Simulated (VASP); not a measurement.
**CuF2: what a Hubbard U does to the moments**

Aim: follow the moments of CuF2 as U grows. The starting structure is a measured crystal structure from the Crystallography Open Database. The reference starts from antiferromagnetic moments, in one pattern that fits into this cell.

Method: Kohn-Sham DFT with plane waves and PAW; PBEsol, PBEsol+U (Cu d 2 eV), PBEsol+U (Cu d 4 eV) and PBEsol+U (Cu d 6 eV), in VASP 6.6.1.

## (1) The starting structure

Symmetry: P2_1/c, No. 14, monoclinic system. The conventional cell has a = 3.320 Å, b = 4.540 Å, c = 5.343 Å, α = 90.00°, β = 121.44°, γ = 90.00°. Nearest to Cu lie 6 F at 1.91 to 2.31 Å. F has 3 Cu at 1.91 to 2.31 Å nearest. Farther neighbours and most contacts between anions are not listed.

Structure file:

```cif
data_structure
_symmetry_space_group_name_H-M 'P 1'
_symmetry_Int_Tables_number 1
_cell_length_a 3.3200
_cell_length_b 4.5400
_cell_length_c 5.3433
_cell_angle_alpha 90.000
_cell_angle_beta 121.437
_cell_angle_gamma 90.000
_cell_volume 68.72
loop_
_atom_site_label
_atom_site_type_symbol
_atom_site_fract_x
_atom_site_fract_y
_atom_site_fract_z
_atom_site_occupancy
Cu1 Cu 0.00000 0.50000 0.50000 1
Cu2 Cu 0.00000 0.00000 0.00000 1
F3 F 0.25600 0.20000 0.80000 1
F4 F 0.74400 0.70000 0.70000 1
F5 F 0.74400 0.80000 0.20000 1
F6 F 0.25600 0.30000 0.30000 1
```

## (2) Run with PBEsol

PBEsol restores the gradient expansion of exchange and is tuned for the cells of solids.

INCAR reads:

```
SYSTEM = CuF2
PREC = Accurate
ENCUT = 480
EDIFF = 1E-07
NELM = 200
ISMEAR = 0
SIGMA = 0.03
LREAL = .FALSE.
ALGO = Normal
GGA = PS
NBANDS = 34
ISPIN = 2
MAGMOM = 0.72 -0.72 0 0 0 0
LASPH = .TRUE.
LMAXMIX = 4
LORBIT = 11
LWAVE = .FALSE.
LCHARG = .FALSE.
KPAR = 8
```

POSCAR reads:

```
CuF2
1.0
    3.3200000000      0.0000000000      0.0000000000
    0.0000000000      4.5400000000      0.0000000000
   -2.7868682953      0.0000000000      4.5589330534
Cu F
2 4
Direct
    0.0000000000      0.5000000000      0.5000000000
    0.0000000000      0.0000000000      0.0000000000
    0.2560000000      0.2000000000      0.8000000000
    0.7440000000      0.7000000000      0.7000000000
    0.7440000000      0.8000000000      0.2000000000
    0.2560000000      0.3000000000      0.3000000000
```

KPOINTS reads:

```
Automatic mesh
0
Gamma
8 6 6
0 0 0
```

Potentials, in the order of the species: Cu and F (PBE family, release 64).

Command:

```sh
$ mpirun -np 8 vasp_std
```

The program printed:

```text
[banner, memory and clock lines left out]
running    8 mpi-ranks, on    1 nodes
 distrk:  each k-point on    1 cores,    8 groups
 distr:  one band on    1 cores,    1 groups

 POSCAR found type information on POSCAR CuF
 POSCAR found :  2 types and       6 ions
|                                                                             |
|           W    W    AA    RRRRR   N    N  II  N    N   GGGG   !!!           |
|           W    W   A  A   R    R  NN   N  II  NN   N  G    G  !!!           |
|           W    W  A    A  R    R  N N  N  II  N N  N  G       !!!           |
|           W WW W  AAAAAA  RRRRR   N  N N  II  N  N N  G  GGG   !            |
|           WW  WW  A    A  R   R   N   NN  II  N   NN  G    G                |
|           W    W  A    A  R    R  N    N  II  N    N   GGGG   !!!           |
|                                                                             |
|     For optimal performance we recommend to set                             |
|       NCORE = 2 up to number-of-cores-per-socket                            |
|     NCORE specifies how many cores store one orbital (NPAR=cpu/NCORE).      |
|     This setting can greatly improve the performance of VASP for DFT.       |
|     The default, NCORE=1 might be grossly inefficient on modern             |
|     multi-core architectures or massively parallel machines. Do your        |
|     Unfortunately you need to use the default for GW and RPA                |
|     calculations (for HF NCORE is supported but not extensively tested      |
|     yet).                                                                   |
|                                                                             |

|                                                                             |
|               ----> ADVICE to this user running VASP <----                  |
|                                                                             |
|     You enforced a specific xc type in the INCAR file but a different       |
|     [... a line on the potential file left out ...]
|     I HOPE YOU KNOW WHAT YOU ARE DOING!                                     |
|                                                                             |

 LDA part: xc-table for (Slater+PW92), standard interpolation
 POSCAR, INCAR and KPOINTS ok, starting setup
 FFT: planning ... GRIDC
 FFT: planning ... GRID_SOFT
 FFT: planning ... GRID
 WAVECAR not read
 entering main loop
       N       E                     dE             d eps       ncg     rms          rms(c)
DAV:   1     0.603373976200E+03    0.60337E+03   -0.23523E+04 14648   0.196E+03
DAV:   2     0.542633130641E+02   -0.54911E+03   -0.50386E+03 15002   0.475E+02
DAV:   3    -0.272414017543E+02   -0.81505E+02   -0.78287E+02 16282   0.202E+02
DAV:   4    -0.306821803456E+02   -0.34408E+01   -0.34139E+01 19348   0.452E+01
DAV:   5    -0.307396603467E+02   -0.57480E-01   -0.57396E-01 17684   0.548E+00    0.154E+01
DAV:   6    -0.258463500060E+02    0.48933E+01   -0.32175E+01 19170   0.100E+02    0.766E+00
DAV:   7    -0.253388418416E+02    0.50751E+00   -0.45476E+00 19646   0.740E+01    0.310E+00
DAV:   8    -0.253369671926E+02    0.18746E-02   -0.75638E-01 21240   0.771E+00    0.157E+00
DAV:   9    -0.252914844513E+02    0.45483E-01   -0.62847E-02 22882   0.809E+00    0.817E-01
DAV:  10    -0.252960175428E+02   -0.45331E-02   -0.20735E-02 21632   0.198E+00    0.340E-01
DAV:  11    -0.252955390514E+02    0.47849E-03   -0.15208E-03 21534   0.164E+00    0.851E-02
DAV:  12    -0.252956312671E+02   -0.92216E-04   -0.76942E-04 21584   0.280E-01    0.503E-02
DAV:  13    -0.252956515766E+02   -0.20309E-04   -0.16840E-04 20820   0.204E-01    0.268E-02
DAV:  14    -0.252956542480E+02   -0.26714E-05   -0.49232E-05 22040   0.872E-02    0.191E-02
DAV:  15    -0.252956611967E+02   -0.69487E-05   -0.17019E-05 21522   0.632E-02    0.106E-02
DAV:  16    -0.252956606867E+02    0.50998E-06   -0.32980E-06 22298   0.330E-02    0.511E-03
DAV:  17    -0.252956606889E+02   -0.21209E-08   -0.56192E-07 13976   0.159E-02
   1 F= -.25295661E+02 E0= -.25295658E+02  d E =-.546061E-05  mag=     0.0000
```

Run time: 91 s. Hardware: 8 MPI ranks of Intel Xeon Platinum 8375C at 2.90GHz (Ice Lake), shared host; peak memory 3.3 GiB.

The logs omit lines about the potential files and the build; timing stands in the text.

From OUTCAR (step 2):

```text
ion  position               nearest neighbor table
   1  0.000  0.500  0.500-   4 1.91   6 1.91   5 1.93   3 1.93   4 2.31   6 2.31
   2  0.000  0.000  0.000-   3 1.91   5 1.91   4 1.93   6 1.93   5 2.31   3 2.31
   3  0.256  0.200  0.800-   2 1.91   1 1.93   2 2.31
   4  0.744  0.700  0.700-   1 1.91   2 1.93   1 2.31
   5  0.744  0.800  0.200-   2 1.91   1 1.93   2 2.31
   6  0.256  0.300  0.300-   1 1.91   2 1.93   1 2.31

  LATTYP: Found a simple monoclinic cell.
 ALAT       =     3.3200000000
 B/A-ratio  =     1.3674698795
 C/A-ratio  =     1.3825301205
 COS(beta)  =    -0.1161506982

 Subroutine GETGRP returns: Found  4 space group operations
 (whereof  2 operations were pure point group operations)

The static configuration has the point symmetry S_2 .
 The point group associated with its full space group is C_2h.

 Found    104 irreducible k-points:

   k-points           NKPTS =    104   k-points in BZ     NKDIM =    104   number of bands    NBANDS=     34

   dimension x,y,z NGX =    24 NGY =   32 NGZ =   40
   dimension x,y,z NGXF=    48 NGYF=   64 NGZF=   80

   ENCUT  =  480.0 eV  35.28 Ry    5.94 a.u.   5.93  8.11  9.55*2*pi/ulx,y,z

   NELECT =      50.0000    total number of electrons

 k-points in reciprocal lattice and weights: Automatic mesh
   0.00000000  0.00000000  0.00000000       0.003
   0.12500000  0.00000000  0.00000000       0.007
   0.25000000  0.00000000  0.00000000       0.007
   0.37500000  0.00000000 -0.00000000       0.007
   0.50000000  0.00000000  0.00000000       0.003
   0.00000000  0.16666667  0.00000000       0.007
   0.12500000  0.16666667  0.00000000       0.014
   0.25000000  0.16666667  0.00000000       0.014
   0.37500000  0.16666667 -0.00000000       0.014
[...]
0.37500000  0.50000000  0.50000000       0.007
   0.50000000  0.50000000  0.50000000       0.003

 average (electrostatic) potential at core
       1 -68.9563       2 -68.9563       3 -77.3714       4 -77.3714       5 -77.3714
       6 -77.3714

 E-fermi :   1.5483

 spin component 1
 k-point     1 :       0.0000    0.0000    0.0000
  band No.  band energies     occupation
    ...
     21       0.0127      1.00000
     22       0.3327      1.00000
     23       0.5926      1.00000
     24       1.1621      1.00000
     25       1.4955      0.99360
     26       2.3472      0.00000
     27       4.7364      0.00000
     28      10.0927      0.00000
     29      10.2184      0.00000
     30      11.0981      0.00000
    ...

 k-point     2 :       0.1250    0.0000    0.0000
  band No.  band energies     occupation
    ...
     21       0.1175      1.00000
     22       0.4657      1.00000
     23       0.5510      1.00000
     24       1.0193      1.00000
     25       1.3429      1.00000
     26       2.3301      0.00000
     27       5.2569      0.00000
     28      10.3239      0.00000
     29      10.5095      0.00000
     30      11.4045      0.00000
    ...

 k-point     3 :       0.2500    0.0000    0.0000
  band No.  band energies     occupation
    ...
     21       0.2650      1.00000
     22       0.4536      1.00000
     23       0.6536      1.00000
     24       0.7443      1.00000
     25       1.0491      1.00000
     26       2.3164      0.00000
     27       6.5695      0.00000
     28      10.4751      0.00000
     29      11.3461      0.00000
     30      12.0423      0.00000
    ...

 k-point     4 :       0.3750    0.0000   -0.0000
  band No.  band energies     occupation
    ...
     21       0.2478      1.00000
     22       0.3627      1.00000
     23       0.4512      1.00000
     24       0.5705      1.00000
     25       1.2315      1.00000
     26       2.3371      0.00000
     27       8.1988      0.00000
     28      10.6048      0.00000
     29      11.2633      0.00000
     30      11.6834      0.00000
    ...

 k-point     5 :       0.5000    0.0000    0.0000
  band No.  band energies     occupation
    ...
     21       0.1634      1.00000
     22       0.3248      1.00000
     23       0.4122      1.00000
     24       0.5299      1.00000
     25       1.3737      1.00000
     26       2.3567      0.00000
     27       9.4595      0.00000
     28      10.3717      0.00000
     29      10.7692      0.00000
     30      11.1295      0.00000
    ...

 k-point     6 :       0.0000    0.1667    0.0000
  band No.  band energies     occupation
    ...
     21       0.0272      1.00000
     22       0.3508      1.00000
     23       0.5552      1.00000
     24       1.1229      1.00000
     25       1.4549      0.99999
     26       2.2864      0.00000
     27       5.1199      0.00000
     28       9.6125      0.00000
     29      10.3729      0.00000
     30      11.2226      0.00000
    ...

  Total       -0.3044028     -0.6899805     -0.7684343      0.0000000      0.0000000      0.0975952
  in kB       -7.0974454    -16.0875621    -17.9167880      0.0000000      0.0000000      2.2755264
  external PRESSURE =     -13.7005985 kB  Pullay stress =       0.0000000 kB

  energy-cutoff  :      480.00
  volume of cell :       68.72
      direct lattice vectors                 reciprocal lattice vectors
     3.320000000  0.000000000  0.000000000     0.301204819  0.000000000  0.184126012
     0.000000000  4.540000000  0.000000000     0.000000000  0.220264317  0.000000000
    -2.786868295  0.000000000  4.558933053     0.000000000  0.000000000  0.219349569

 POSITION                                       TOTAL-FORCE (eV/Angst)
 -----------------------------------------------------------------------------------
     -1.39343      2.27000      2.27947         0.000000      0.000000      0.000000
      0.00000      0.00000      0.00000        -0.000000      0.000000      0.000000
     -1.37957      0.90800      3.64715        -0.003529      0.158138     -0.160142
      0.51927      3.17800      3.19125         0.003529      0.158138      0.160142
      1.91271      3.63200      0.91179         0.003529     -0.158138      0.160142
      0.01386      1.36200      1.36768        -0.003529     -0.158138     -0.160142
 -----------------------------------------------------------------------------------
    total drift:                                0.000000      0.000000     -0.000000

  FREE ENERGIE OF THE ION-ELECTRON SYSTEM (eV)
  ---------------------------------------------------
  free  energy   TOTEN  =       -25.2956606889 eV

  energy  without entropy=      -25.2956552282  energy(sigma->0) =      -25.29565796

 total charge
# of ion       s       p       d       tot
------------------------------------------
    1        0.301   0.335   9.083   9.719
    2        0.301   0.335   9.083   9.719
    3        1.741   4.327   0.000   6.069
    4        1.741   4.327   0.000   6.069
    5        1.741   4.327   0.000   6.069
    6        1.741   4.327   0.000   6.069
--------------------------------------------------
tot          7.567  17.980  18.166  43.714

 magnetization (x)
# of ion       s       p       d       tot
------------------------------------------
    1       -0.004  -0.004   0.591   0.583
    2        0.004   0.004  -0.591  -0.583
    3        0.000   0.000   0.000   0.000
    4       -0.000  -0.000   0.000  -0.000
    5        0.000   0.000   0.000   0.000
    6       -0.000  -0.000   0.000  -0.000
--------------------------------------------------
tot          0.000   0.000   0.000   0.000

[... 1 further part left out ...]
```

The PAW data sets were made with PBE, which is usual practice but a small mismatch for other functionals.

PBEsol: the moments inside the Cu spheres have a mean size of 0.58 μB, and the cell carries 0.00 μB, with a gap of 0.11 eV on the mesh.

## (3) Run with PBEsol+U (Cu d 2 eV)

The U is chosen by hand, not computed for this crystal, and pushes the named shell towards whole occupations. Against step 2 the input has LDAU = .TRUE., LDAUTYPE = 2, LDAUL = 2 -1, LDAUU = 2 0, LDAUJ = 0 0 and LDAUPRINT = 1.

INCAR: that of step 2 with these lines changed.

```diff
@@ -13,2 +13,8 @@
 MAGMOM = 0.72 -0.72 0 0 0 0
+LDAU = .TRUE.
+LDAUTYPE = 2
+LDAUL = 2 -1
+LDAUU = 2 0
+LDAUJ = 0 0
+LDAUPRINT = 1
 LASPH = .TRUE.
```

POSCAR is that of step 2.

KPOINTS is that of step 2.

Command:

```sh
$ mpirun -np 8 vasp_std
```

The program printed:

```text
[banner, memory and clock lines left out]
running    8 mpi-ranks, on    1 nodes
[...]
[... a notice as in an earlier step ...]

 [... a notice as in an earlier step ...]

 LDA part: xc-table for (Slater+PW92), standard interpolation
 POSCAR, INCAR and KPOINTS ok, starting setup
[...]
entering main loop
       N       E                     dE             d eps       ncg     rms          rms(c)
DAV:   1     0.605000139543E+03    0.60500E+03   -0.23607E+04 14640   0.198E+03
DAV:   2     0.573098516694E+02   -0.54769E+03   -0.50252E+03 14990   0.478E+02
DAV:   3    -0.250454650248E+02   -0.82355E+02   -0.79046E+02 15904   0.204E+02
DAV:   4    -0.285083439530E+02   -0.34629E+01   -0.34364E+01 19160   0.455E+01
[...]
DAV:  14    -0.243900822393E+02   -0.68364E-05   -0.15326E-05 20994   0.588E-02    0.749E-03
DAV:  15    -0.243900829850E+02   -0.74566E-06   -0.24011E-06 21788   0.264E-02    0.308E-03
DAV:  16    -0.243900830068E+02   -0.21819E-07   -0.16177E-07 12022   0.786E-03
   1 F= -.24390083E+02 E0= -.24390083E+02  d E =-.168860E-19  mag=    -0.0000
```

Run time: 94 s. Hardware: 8 MPI ranks; peak memory 3.3 GiB.

OUTCAR, selected parts (step 3):

```text
  Total       -0.6531873     -1.0229405     -1.1086234      0.0000000      0.0000000      0.2234841
  in kB      -15.2296925    -23.8508469    -25.8486265      0.0000000      0.0000000      5.2107489
  external PRESSURE =     -21.6430553 kB  Pullay stress =       0.0000000 kB

 POSITION                                       TOTAL-FORCE (eV/Angst)
 -----------------------------------------------------------------------------------
     -1.39343      2.27000      2.27947         0.000000     -0.000000      0.000000
      0.00000      0.00000      0.00000         0.000000     -0.000000      0.000000
     -1.37957      0.90800      3.64715        -0.008845      0.147098     -0.150374
      0.51927      3.17800      3.19125         0.008845      0.147098      0.150374
      1.91271      3.63200      0.91179         0.008845     -0.147098      0.150374
      0.01386      1.36200      1.36768        -0.008845     -0.147098     -0.150374
 -----------------------------------------------------------------------------------
    total drift:                                0.000000      0.000000     -0.000000

  FREE ENERGIE OF THE ION-ELECTRON SYSTEM (eV)
  ---------------------------------------------------
  free  energy   TOTEN  =       -24.3900830068 eV

  energy  without entropy=      -24.3900830068  energy(sigma->0) =      -24.39008301

 magnetization (x)
# of ion       s       p       d       tot
------------------------------------------
    1       -0.004  -0.003   0.707   0.700
    2        0.004   0.003  -0.707  -0.700
    3        0.000   0.001   0.000   0.001
    4       -0.000  -0.001   0.000  -0.001
    5        0.000   0.001   0.000   0.001
    6       -0.000  -0.001   0.000  -0.001
--------------------------------------------------
tot          0.000   0.000   0.000   0.000

[... 2 parts as in an earlier step ...]

[... 1 further part left out ...]
[key lines of the parts left out:]
E-fermi :   1.0709
```

PBEsol+U (Cu d 2 eV): the moments inside the Cu spheres have a mean size of 0.70 μB, and the cell carries 0.00 μB, with a gap of 1.07 eV on the mesh.

## (4) Run with PBEsol+U (Cu d 4 eV)

Against step 2 the input has LDAU = .TRUE., LDAUTYPE = 2, LDAUL = 2 -1, LDAUU = 4 0, LDAUJ = 0 0 and LDAUPRINT = 1.

INCAR: that of step 3 with these lines changed.

```diff
@@ -16,3 +16,3 @@
 LDAUL = 2 -1
-LDAUU = 2 0
+LDAUU = 4 0
 LDAUJ = 0 0
```

POSCAR is that of step 3.

KPOINTS is that of step 3.

Command:

```sh
$ mpirun -np 8 vasp_std
```

The program printed:

```text
[... set-up lines as in an earlier step ...]
 entering main loop
       N       E                     dE             d eps       ncg     rms          rms(c)
DAV:   1     0.605140603587E+03    0.60514E+03   -0.23707E+04 14670   0.200E+03
DAV:   2     0.597864333639E+02   -0.54535E+03   -0.50073E+03 15002   0.480E+02
DAV:   3    -0.230525815896E+02   -0.82839E+02   -0.79555E+02 15482   0.205E+02
DAV:   4    -0.264986993929E+02   -0.34461E+01   -0.34199E+01 19108   0.454E+01
[...]
DAV:  17    -0.236590753902E+02   -0.32170E-06   -0.11264E-07 11682   0.125E-02    0.159E-03
DAV:  18    -0.236590756346E+02   -0.24444E-06   -0.17097E-07  9618   0.146E-02    0.799E-04
DAV:  19    -0.236590757240E+02   -0.89374E-07   -0.18829E-07 11300   0.638E-03
   1 F= -.23659076E+02 E0= -.23659076E+02  d E =-.240500E-21  mag=    -0.0000
```

Wall time 93 s (8 MPI ranks); peak memory 3.3 GiB; 11 min of CPU time.

(Continued in part 2 of 2.)

[Lines on the potential files, build, host, timing and source positions are cut from VASP's logs without a mark.]

[Logs are printed without paths, hosts, clocks, repeated set-up lines and the standing remarks that a program may print on its own settings, such as how far it seeks lower states.]

[Hosts, paths, dates, database ids (printed as entryN), source tags and the programs' standing remarks are cut or masked in the printed files.]
